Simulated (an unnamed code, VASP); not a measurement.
# Cross-check of HfO3 between VASP and the unnamed code

One calculation is typed for both programs; each brings its own data sets and cutoff. How far apart do they land? The cell is invented: As first built, before any earlier steps moved the atoms: it takes the WO3 structure with some of its atoms replaced by other elements, volume scaled by an estimate. It may not be a known or stable phase. The cell comes out of the VASP series on this material, whose earlier steps may have relaxed, scaled or displaced it; both programs get it as it stands.

Main program and level: unnamed code; plane waves, with VASP 6.6.1 beside it; single point at PBEsol.

## (1) Set-up

It takes space group Amm2 (No. 38, orthorhombic). Conventional cell: a = 4.083 Å, b = 5.772 Å, c = 5.778 Å, α = 90.00°, β = 90.00°, γ = 90.00°. Nearest to Hf lie 6 O at 2.04 Å. Nearest to O lie 2 Hf at 2.04 Å. O has 2 Hf at 2.04 Å nearest. As first built, before any earlier steps moved the atoms: sites of the WO3 structure (space group 221) filled with other elements, volume scaled by an estimate. Farther neighbours and most contacts between anions are not listed.

## (2) the unnamed code: single point, PBEsol

The unnamed code runs on its default PAW (the set named soft_2) files.

With cell and atoms fixed, the geometry can't cause a difference; cores, projectors, grids and the points listed under the comparison can.

Contents of input.yaml:

```yaml
crystal:
  lattice:
    - [4.08310682, 0.0, 0.0]
    - [0.0, 2.88618694, 2.88881453]
    - [0.0, -2.88618694, 2.88881453]
  atoms:
    - { symbol: Hf, position: [0.0, 0.000804556, 0.000804556] }
    - { symbol: O, position: [0.0, 0.500756954, 0.999761064] }
    - { symbol: O, position: [0.0, 0.999761064, 0.500756954] }
    - { symbol: O, position: [0.5, 0.002181475, 0.002181475] }
hamiltonian:
  xc: pbesol
  pseudopotentials: { kind: paw }
kpoints:
  mp_grid: { grid: [7, 7, 7] }
scf:
  occupations: { method: tetrahedron }
output:
  forces: true
  stress: true
```

Command:

```sh
$ dft run input.yaml --threads 2 --pin off --max-ram 4608MiB --backend cpu --events-out ev --progress --plain --runs-dir out
```

Numbers of over 12 decimals in the logs are rounded to 6 here.

What it wrote:

```text
Warning: output.forces, output.stress, relax.cell or npt_langevin: where a Kohn–Sham band that disperses or a degenerate level is filled in part under the method tetrahedron, the forces or the stress that this run publishes need not agree with its energy (scf.occupations.method in the input reference, under Limitations); prefer a smearing scheme for the forces or the stress
Engine: dft, aarch64-unknown-linux-gnu
Pseudopotentials: kind: paw
Pseudopotential: Hf, paw, valence charge 26, recommended cutoff 420 eV (normal), Hf.paw
Pseudopotential: O, paw, valence charge 6, recommended cutoff 420 eV (normal), O.paw
Functional definition: PBEsol
  exchange = pbesol_x
  correlation = pbesol_c
Crystal: 4 atoms, lattice volume = 68.087 Å³
Basis set: ecut = 420 eV, 1357 PW (Γ), exchange–correlation on 60×60×60 points (8 copies of the dense FFT grid, shifted against one another)
Bands: 27, of which v1, the nominal top of the filled ones, is band 22 counted from 1 (21 counted from 0)
Symmetry: 4 space group operations
Space group: Amm2 (ITA 38), of the structure as read, at distance tolerance 4.1e-5 Å
k-points: 64 of 343 (time reversal used)
Non-local potential: Hf, projectors of the file, l = 0: 3, l = 1: 2, l = 2: 2, l = 3: 3
Non-local potential: O, projectors of the file, l = 0: 2, l = 1: 2, l = 2: 1
PAW form: soft (Blöchl's): semilocal exchange-correlation on the pseudo side does not see the compensation charge
PAW frozen core: Hf, regenerated for the run's functional, and the local potential with it (the file was generated under x = pbe(κ = 0.804, μ = 0.219515), c = pbe(β = 0.066725))
PAW frozen core: O, regenerated for the run's functional, and the local potential with it (the file was generated under x = pbe(κ = 0.804, μ = 0.219515), c = pbe(β = 0.066725))
PAW one-centre angular grid: Hf, 590 points (default); XC on 64 Gauss nodes
PAW one-centre angular grid: O, 110 points (default); XC on 64 Gauss nodes
Initial density: superposition of atomic densities (neutral atoms: chi_scale 0, normalization atom), corrected by the library's trained network
Initial wavefunctions: pseudopotential atomic-orbital guess
Functional: x = pbesol(κ = 0.804, μ = 0.123457), c = pbesol(β = 0.046)
SCF iter   1: F=—  HF=-17280.260046 eV  |F-HF|=—  |Δ(HF+E_count)|=         —  Δρ=1.37e-2  dr2=9.88e-2  ethr=1.77e-3  ⟨swp⟩=5.9  Hψ=6610  notcnv=0
preconditioner: auto → none  [metal: no gap  n_scr=18 (ndim 8)  ℏωp=29.2 eV  f_vac=0.283  sad-step TF]
SCF iter   2: F=—  HF=-17280.234188 eV  |F-HF|=—  |Δ(HF+E_count)|=   2.59e-2  Δρ=2.03e-3  dr2=2.34e-3  ethr=2.25e-4  ⟨swp⟩=2.1  Hψ=3003  notcnv=0  defer=13
SCF iter   3: F=—  HF=-17280.233968 eV  |F-HF|=—  |Δ(HF+E_count)|=   2.20e-4  Δρ=8.57e-4  dr2=2.15e-4  ethr=5.32e-6  ⟨swp⟩=2.6  Hψ=3311  notcnv=0  defer=13
SCF iter   4: F=—  HF=-17280.234208 eV  |F-HF|=—  |Δ(HF+E_count)|=   2.40e-4  Δρ=1.34e-3  dr2=1.55e-3  ethr=4.88e-7  ⟨swp⟩=2.7  Hψ=3475  notcnv=0  defer=13
SCF iter   5: F=—  HF=-17280.234560 eV  |F-HF|=—  |Δ(HF+E_count)|=   3.53e-4  Δρ=2.67e-3  dr2=6.38e-3  ethr=4.88e-7  ⟨swp⟩=2.8  Hψ=3264  notcnv=0  defer=13  recentre
SCF iter   6: F=—  HF=-17280.234100 eV  |F-HF|=—  |Δ(HF+E_count)|=   4.60e-4  Δρ=4.73e-5  dr2=7.93e-7  ethr=4.88e-7  ⟨swp⟩=2.6  Hψ=3215  notcnv=0  defer=13
SCF iter   7: F=—  HF=-17280.234106 eV  |F-HF|=—  |Δ(HF+E_count)|=   5.49e-6  Δρ=2.07e-5  dr2=1.13e-7  ethr=2.27e-10  ⟨swp⟩=5.4  Hψ=7565  notcnv=0
SCF iter   8: F=-17280.234107 eV  HF=-17280.234107 eV  |F-HF|=1.15e-8  |Δ(HF+E_count)|=   1.52e-6  Δρ=7.70e-6  dr2=2.02e-8  ethr=2.27e-10  ⟨swp⟩=4.0  Hψ=6136  notcnv=0
SCF 1 converged in 8 iterations: F = -17280.234107 eV  dr2 = 2.02e-8
  greatest PAW one-centre occupation: 0.999 electrons in one spin orbital (limit 2), on the Hf atom at site 0 (counted from 0), in its partial waves of l = 0
SCF converged after 8 iterations
Stability not checked: this state was not tested for a lower state beside it, because cold or Methfessel-Paxton smearing, or corrected tetrahedra, fill the levels in a way that the test cannot read (fill_not_monotonic; see scf.lower_state_search)
Free energy (F): -17280.234107 eV
Harris-Foulkes:  -17280.234107 eV  (|F-HF|=1.15e-8)
Internal energy: -17280.231392 eV  (E = F + TS)
E sigma→0 (E₀):  -17280.234107 eV
Entropy (-TS):   -0.002715 eV (-0.679 meV/atom)
Fermi energy:    3.920071 eV
--- Per-component energies (eV) ---
  E_band       = -353.679946
  E_kinetic    = 935.614892
  E_local      = -9127.378624  (includes V_loc(G=0)·N_el)
  E_nonlocal   = -1089.955872
  E_hartree    = 4076.596804
  E_xc         = -510.783867
  E_vxc        = -538.948928  (∫ρ·V_xc dr)
  E_paw        = -7263.372925  (= ΣΔE_a)
  E_vpaw       = 1313.777319  (= ΣTr[D̂ρ^β])
  E_aug_tail   = 0.007175  (compensation charges beyond the density's cutoff)
  E_ewald      = -4302.315931
  E_core_change = 1.356955  (= ΣΔE_core)
  E_smearing   = -0.002715  (= −TS)
  E_closure    = -0.000000  (closes the sum)
  Σ components = -17280.234107   (vs F -17280.234107, Δ=0.00e0)
--- Forces (eV/Å), atoms counted from 1 ---
  atom   1  Hf     0.00000000     0.00000000    -0.00351700
  atom   2  O      0.00000000     0.00114404     0.00582435
  atom   3  O      0.00000000    -0.00114404     0.00582435
  atom   4  O      0.00000000     0.00000000    -0.00814919
  max |Σ_I F_I| component: 1.75e-5 eV/Å
--- Stress (GPa, compression-positive) ---
        1.099787       0.000000       0.000000
        0.000000       1.066069       0.000000
        0.000000       0.000000       1.073530
  P = ⅓ Tr σ = 1.0798 GPa (10.798 kbar)
--- Band table (eV; the first three rows and the last of 64) ---
  k-point 0: bands = [... 18 lower, 3.6497, 3.6512, 4.0382, 4.0393, 4.0402, 9.3937, 9.3939, 9.3941, ... 1 higher]
  k-point 1: bands = [... 18 lower, 3.5106, 3.5455, 3.6131, 3.9922, 3.9924, 9.4095, 9.7792, 9.7793, ... 1 higher]
  k-point 2: bands = [... 18 lower, 3.1858, 3.1861, 3.5309, 3.9573, 3.9575, 9.4452, 10.6278, 10.6280, ... 1 higher]
  k-point 63: bands = [... 18 lower, 1.1645, 1.1692, 4.3582, 4.3591, 4.3824, 12.7487, 12.7999, 12.8067, ... 1 higher]
```

Run time: 12 s. Hardware: 2 threads of Arm Neoverse N1, shared host; peak memory 0.41 GiB.

Reading the cycles: dr2 is the Hartree energy of the density residual (eV), the measure of convergence; HF is the Harris–Foulkes estimate of the energy, which meets the free energy F at convergence.

The run ends at a pressure of 1.08 GPa, with forces up to 0.0081 eV/Å.

## (3) VASP: single point, PBEsol

The same cell, functional, mesh and smearing now go to VASP, with its own data sets and cutoff.

Lines of VASP's logs that name or quote its potential files are left out.

Contents of INCAR:

```
SYSTEM = HfO3
PREC = Accurate
ENCUT = 520
EDIFF = 1E-06
NELM = 100
ISMEAR = -5
SIGMA = 0.05
LREAL = .FALSE.
ALGO = Normal
GGA = PS
NBANDS = 28
LORBIT = 11
LWAVE = .FALSE.
LCHARG = .FALSE.
KPAR = 2
NEDOS = 2001
```

Contents of POSCAR:

```
HfO3
1.0
    4.0831068200      0.0000000000      0.0000000000
    0.0000000000      2.8861869400      2.8888145300
    0.0000000000     -2.8861869400      2.8888145300
Hf O
1 3
Direct
    0.0000000000      0.0008045560      0.0008045560
    0.0000000000      0.5007569540      0.9997610640
    0.0000000000      0.9997610640      0.5007569540
    0.5000000000      0.0021814750      0.0021814750
```

Contents of KPOINTS:

```
Automatic mesh
0
Gamma
7 7 7
0 0 0
```

The projector-augmented-wave data sets are Hf_pv and O (PBE family, release 64).

Command:

```sh
$ mpirun -np 2 vasp_std
```

What it wrote:

```text
[banner, memory and clock lines left out]
running    2 mpi-ranks, on    1 nodes
 distrk:  each k-point on    1 cores,    2 groups
 distr:  one band on    1 cores,    1 groups

 POSCAR found type information on POSCAR HfO
 POSCAR found :  2 types and       4 ions
|                                                                             |
|               ----> ADVICE to this user running VASP <----                  |
|                                                                             |
|     You enforced a specific xc type in the INCAR file but a different       |
|     [... a line on the potential file left out ...]
|     I HOPE YOU KNOW WHAT YOU ARE DOING!                                     |
|                                                                             |

 LDA part: xc-table for (Slater+PW92), standard interpolation
 POSCAR, INCAR and KPOINTS ok, starting setup
 FFT: planning ... GRIDC
 FFT: planning ... GRID_SOFT
 FFT: planning ... GRID
 WAVECAR not read
 entering main loop
       N       E                     dE             d eps       ncg     rms          rms(c)
DAV:   1     0.140806637641E+03    0.14081E+03   -0.14299E+04  3584   0.925E+02
DAV:   2    -0.282017634745E+02   -0.16901E+03   -0.16252E+03  4504   0.251E+02
DAV:   3    -0.367398491747E+02   -0.85381E+01   -0.83455E+01  4372   0.484E+01
DAV:   4    -0.368104890715E+02   -0.70640E-01   -0.70594E-01  4264   0.500E+00
DAV:   5    -0.368113076155E+02   -0.81854E-03   -0.81802E-03  4460   0.506E-01    0.692E+01
DAV:   6    -0.338323671980E+02    0.29789E+01   -0.62461E+00  3908   0.164E+01    0.509E+01
DAV:   7    -0.337549699393E+02    0.77397E-01   -0.60119E-01  4136   0.441E+00    0.160E+01
DAV:   8    -0.337737323761E+02   -0.18762E-01   -0.96729E-02  4088   0.125E+00    0.241E+00
DAV:   9    -0.337811530022E+02   -0.74206E-02   -0.35996E-01  4580   0.149E+00    0.166E+00
DAV:  10    -0.337595286431E+02    0.21624E-01   -0.93707E-02  4020   0.954E-01    0.147E+00
DAV:  11    -0.337608489006E+02   -0.13203E-02   -0.31738E-03  3784   0.313E-01    0.415E-01
DAV:  12    -0.337609758318E+02   -0.12693E-03   -0.86406E-05  4192   0.465E-02    0.299E-01
DAV:  13    -0.337613476881E+02   -0.37186E-03   -0.93914E-04  3728   0.645E-02    0.164E-01
DAV:  14    -0.337613143917E+02    0.33296E-04   -0.28585E-05  4352   0.198E-02    0.122E-01
[...]
DAV:  20    -0.337613413432E+02   -0.21605E-04   -0.43368E-04  3956   0.231E-02    0.110E-01
DAV:  21    -0.337613149037E+02    0.26440E-04   -0.80082E-06  3740   0.167E-02    0.657E-02
DAV:  22    -0.337613131838E+02    0.17198E-05   -0.54955E-06  2184   0.479E-03    0.426E-02
DAV:  23    -0.337613150781E+02   -0.18943E-05   -0.19429E-05  2000   0.286E-03    0.779E-02
DAV:  24    -0.337613149478E+02    0.13027E-06   -0.37169E-05  2668   0.772E-03    0.644E-02
DAV:  25    -0.337613148918E+02    0.55987E-07   -0.15224E-05  2660   0.683E-03    0.742E-02
DAV:  26    -0.337613154986E+02   -0.60680E-06   -0.48630E-05  2652   0.685E-03    0.661E-02
DAV:  27    -0.337613147614E+02    0.73725E-06   -0.75471E-06  2664   0.662E-03
   1 F= -.33761315E+02 E0= -.33761315E+02  d E =0.000000E+00
|                                                                             |
|           W    W    AA    RRRRR   N    N  II  N    N   GGGG   !!!           |
|           W    W   A  A   R    R  NN   N  II  NN   N  G    G  !!!           |
|           W    W  A    A  R    R  N N  N  II  N N  N  G       !!!           |
|           W WW W  AAAAAA  RRRRR   N  N N  II  N  N N  G  GGG   !            |
|           WW  WW  A    A  R   R   N   NN  II  N   NN  G    G                |
|           W    W  A    A  R    R  N    N  II  N    N   GGGG   !!!           |
|                                                                             |
|     Tetrahedron method does not include variations of the Fermi             |
|     occupations, so forces and stress will be inaccurate. We suggest        |
|     using a different smearing scheme ISMEAR = 1 or 2 for metals in         |
|     relaxations.                                                            |
|                                                                             |
```

From OUTCAR (step 3):

```text
ion  position               nearest neighbor table
   1  0.000  0.001  0.001-   4 2.04   4 2.04   2 2.04   3 2.04   2 2.04   3 2.04
   2  0.000  0.501  1.000-   1 2.04   1 2.04
   3  0.000  1.000  0.501-   1 2.04   1 2.04
   4  0.500  0.002  0.002-   1 2.04   1 2.04

  LATTYP: Found a base centered orthorhombic cell.
 ALAT       =     5.7723738800
 B/A-ratio  =     1.0009104019
 C/A-ratio  =     0.7073531453

 Subroutine GETGRP returns: Found  4 space group operations
 (whereof  4 operations were pure point group operations)

The static configuration has the point symmetry C_2v.

 Found     64 irreducible k-points:

   k-points           NKPTS =     64   k-points in BZ     NKDIM =     64   number of bands    NBANDS=     28

   dimension x,y,z NGX =    30 NGY =   30 NGZ =   30
   dimension x,y,z NGXF=    60 NGYF=   60 NGZF=   60

   ENCUT  =  520.0 eV  38.22 Ry    6.18 a.u.   7.59  7.59  7.59*2*pi/ulx,y,z

   NELECT =      28.0000    total number of electrons

 k-points in reciprocal lattice and weights: Automatic mesh
   0.00000000  0.00000000  0.00000000       0.003
   0.14285714  0.00000000  0.00000000       0.006
   0.28571429  0.00000000  0.00000000       0.006
   0.42857143  0.00000000  0.00000000       0.006
   0.00000000  0.14285714  0.00000000       0.012
   0.14285714  0.14285714  0.00000000       0.023
   0.28571429  0.14285714  0.00000000       0.023
   0.42857143  0.14285714  0.00000000       0.023
   0.00000000  0.28571429  0.00000000       0.012
[...]
0.28571429 -0.42857143  0.42857143       0.012
   0.42857143 -0.42857143  0.42857143       0.012

 average (electrostatic) potential at core
       1 -41.1214       2 -75.4846       3 -75.4846       4 -75.4847

 E-fermi :  -2.0646

 k-point     1 :       0.0000    0.0000    0.0000
  band No.  band energies     occupation
    ...
     10      -2.3352      2.00000
     11      -2.3330      2.00000
     12      -2.3313      2.00000
     13      -1.9908      1.88120
     14      -1.9907      0.57876
     15      -1.9904     -0.05357
     16       3.4332      0.00000
     17       3.4332      0.00000
     18       3.4332      0.00000
     19       4.9481      0.00000
    ...

 k-point     2 :       0.1429    0.0000    0.0000
  band No.  band energies     occupation
    ...
     11      -2.4669      2.00000
     12      -2.4656      2.00000
     13      -2.3703      2.00442
     14      -2.0342      1.51309
     15      -2.0334      1.00983
     16       3.4489      0.00000
     17       3.8181      0.00000
     18       3.8183      0.00000
     19       5.2457      0.00000
     20       7.7213      0.00000
    ...

 k-point     3 :       0.2857    0.0000    0.0000
  band No.  band energies     occupation
    ...
     11      -2.7849      2.00000
     12      -2.7807      2.00000
     13      -2.4534      2.00000
     14      -2.0643      1.95191
     15      -2.0629      1.90023
     16       3.4847      0.00000
     17       4.6691      0.00000
     18       4.6696      0.00000
     19       5.9892      0.00000
     20       7.7544      0.00000
    ...

  Total       -0.0238193     -0.0103852      0.0285637      0.0000000      0.0000000      0.0000000
  in kB       -0.5604994     -0.2443760      0.6721414      0.0000000      0.0000000      0.0000000
  external PRESSURE =      -0.0442447 kB  Pullay stress =       0.0000000 kB

  energy-cutoff  :      520.00
  volume of cell :       68.09
      direct lattice vectors                 reciprocal lattice vectors
     4.083106820  0.000000000  0.000000000     0.244911545  0.000000000  0.000000000
     0.000000000  2.886186940  2.888814530     0.000000000  0.173238952  0.173081378
     0.000000000 -2.886186940  2.888814530     0.000000000 -0.173238952  0.173081378

 POSITION                                       TOTAL-FORCE (eV/Angst)
 -----------------------------------------------------------------------------------
      0.00000      0.00000      0.00465         0.000000      0.000000     -0.003207
      0.00000     -1.44022      4.33472         0.000000      0.001015      0.006202
      0.00000      1.44022      4.33472         0.000000     -0.001015      0.006202
      2.04155      0.00000      0.01260         0.000000      0.000000     -0.009198
 -----------------------------------------------------------------------------------
    total drift:                                0.000000     -0.000001      0.000338

  FREE ENERGIE OF THE ION-ELECTRON SYSTEM (eV)
  ---------------------------------------------------
  free  energy   TOTEN  =       -33.7613147614 eV

  energy  without entropy=      -33.7613147614  energy(sigma->0) =      -33.76131476

 total charge
# of ion       s       p       d       tot
------------------------------------------
    1        0.347   6.777   1.568   8.692
    2        1.584   3.330   0.000   4.913
    3        1.584   3.330   0.000   4.913
    4        1.584   3.330   0.000   4.914
--------------------------------------------------
tot          5.098  16.767   1.568  23.432

[... 3 further parts left out ...]
```

The DOS at the Fermi level is high for the number of transition-metal atoms. It is one value on this mesh and may be a narrow spike; if it stands, a magnetic instability is possible, which a run without spin can't show.

## (4) Differences

Known differences besides the PAW data sets themselves: the data sets hold 44 valence electrons in the unnamed code (default PAW (the set named soft_2) files) and 28 in VASP; the cutoff is 420 eV in the unnamed code and 520 eV in VASP; the unnamed code makes its cores anew for this functional, VASP keeps those of its PBE data sets; VASP leaves aspherical gradient terms in its spheres out (LASPH is not set), the unnamed code keeps them. Total energies have different zeros and are not compared.

Compared:

| quantity | unnamed code | VASP | difference |
| --- | --- | --- | --- |
| pressure (GPa) | 1.08 | 0.00 | +1.08 |

The unnamed code's pressure holds a Pulay correction of 0.59 GPa; VASP's holds none.

## (5) Further runs

The difference is large enough to ask for its cause, so further runs change the set-up of one program at a time, as the table lists.

| run | difference in pressure (GPa) |
| --- | --- |
| as above | 1.1 |
| unnamed code's larger PAW set (cutoff 900 eV) | 1.2 |
| norm-conserving potentials (cutoff 1143 eV) | 0.017 |

Wall times of the further runs, in the table's order: the unnamed code 47 s and the unnamed code 35 s, on 2 threads of Arm Neoverse N1, shared host.

## (6) Results

| Quantity | Value |
| --- | --- |
| difference in pressure (single point, PBEsol) | 1.1 GPa |

In words: The difference in pressure is 1.1 GPa (single point, PBEsol), beyond the 1 GPa picked in this series as the mark of a large difference. For single point, PBEsol: with norm-conserving potentials (cutoff 1143 eV) the difference in pressure shrinks in size, from 1.1 to 0.017 GPa. Differences of this kind measure data sets and numerical settings, not the functional's error against experiment.

[Lines on the potential files, build, host, timing and source positions are cut from VASP's logs without a mark.]

[Logs are printed without paths, hosts, clocks, repeated set-up lines and the standing remarks that a program may print on its own settings, such as how far it seeks lower states.]

[Hosts, paths, dates, database ids (printed as entryN), source tags and the programs' standing remarks are cut or masked in the printed files.]
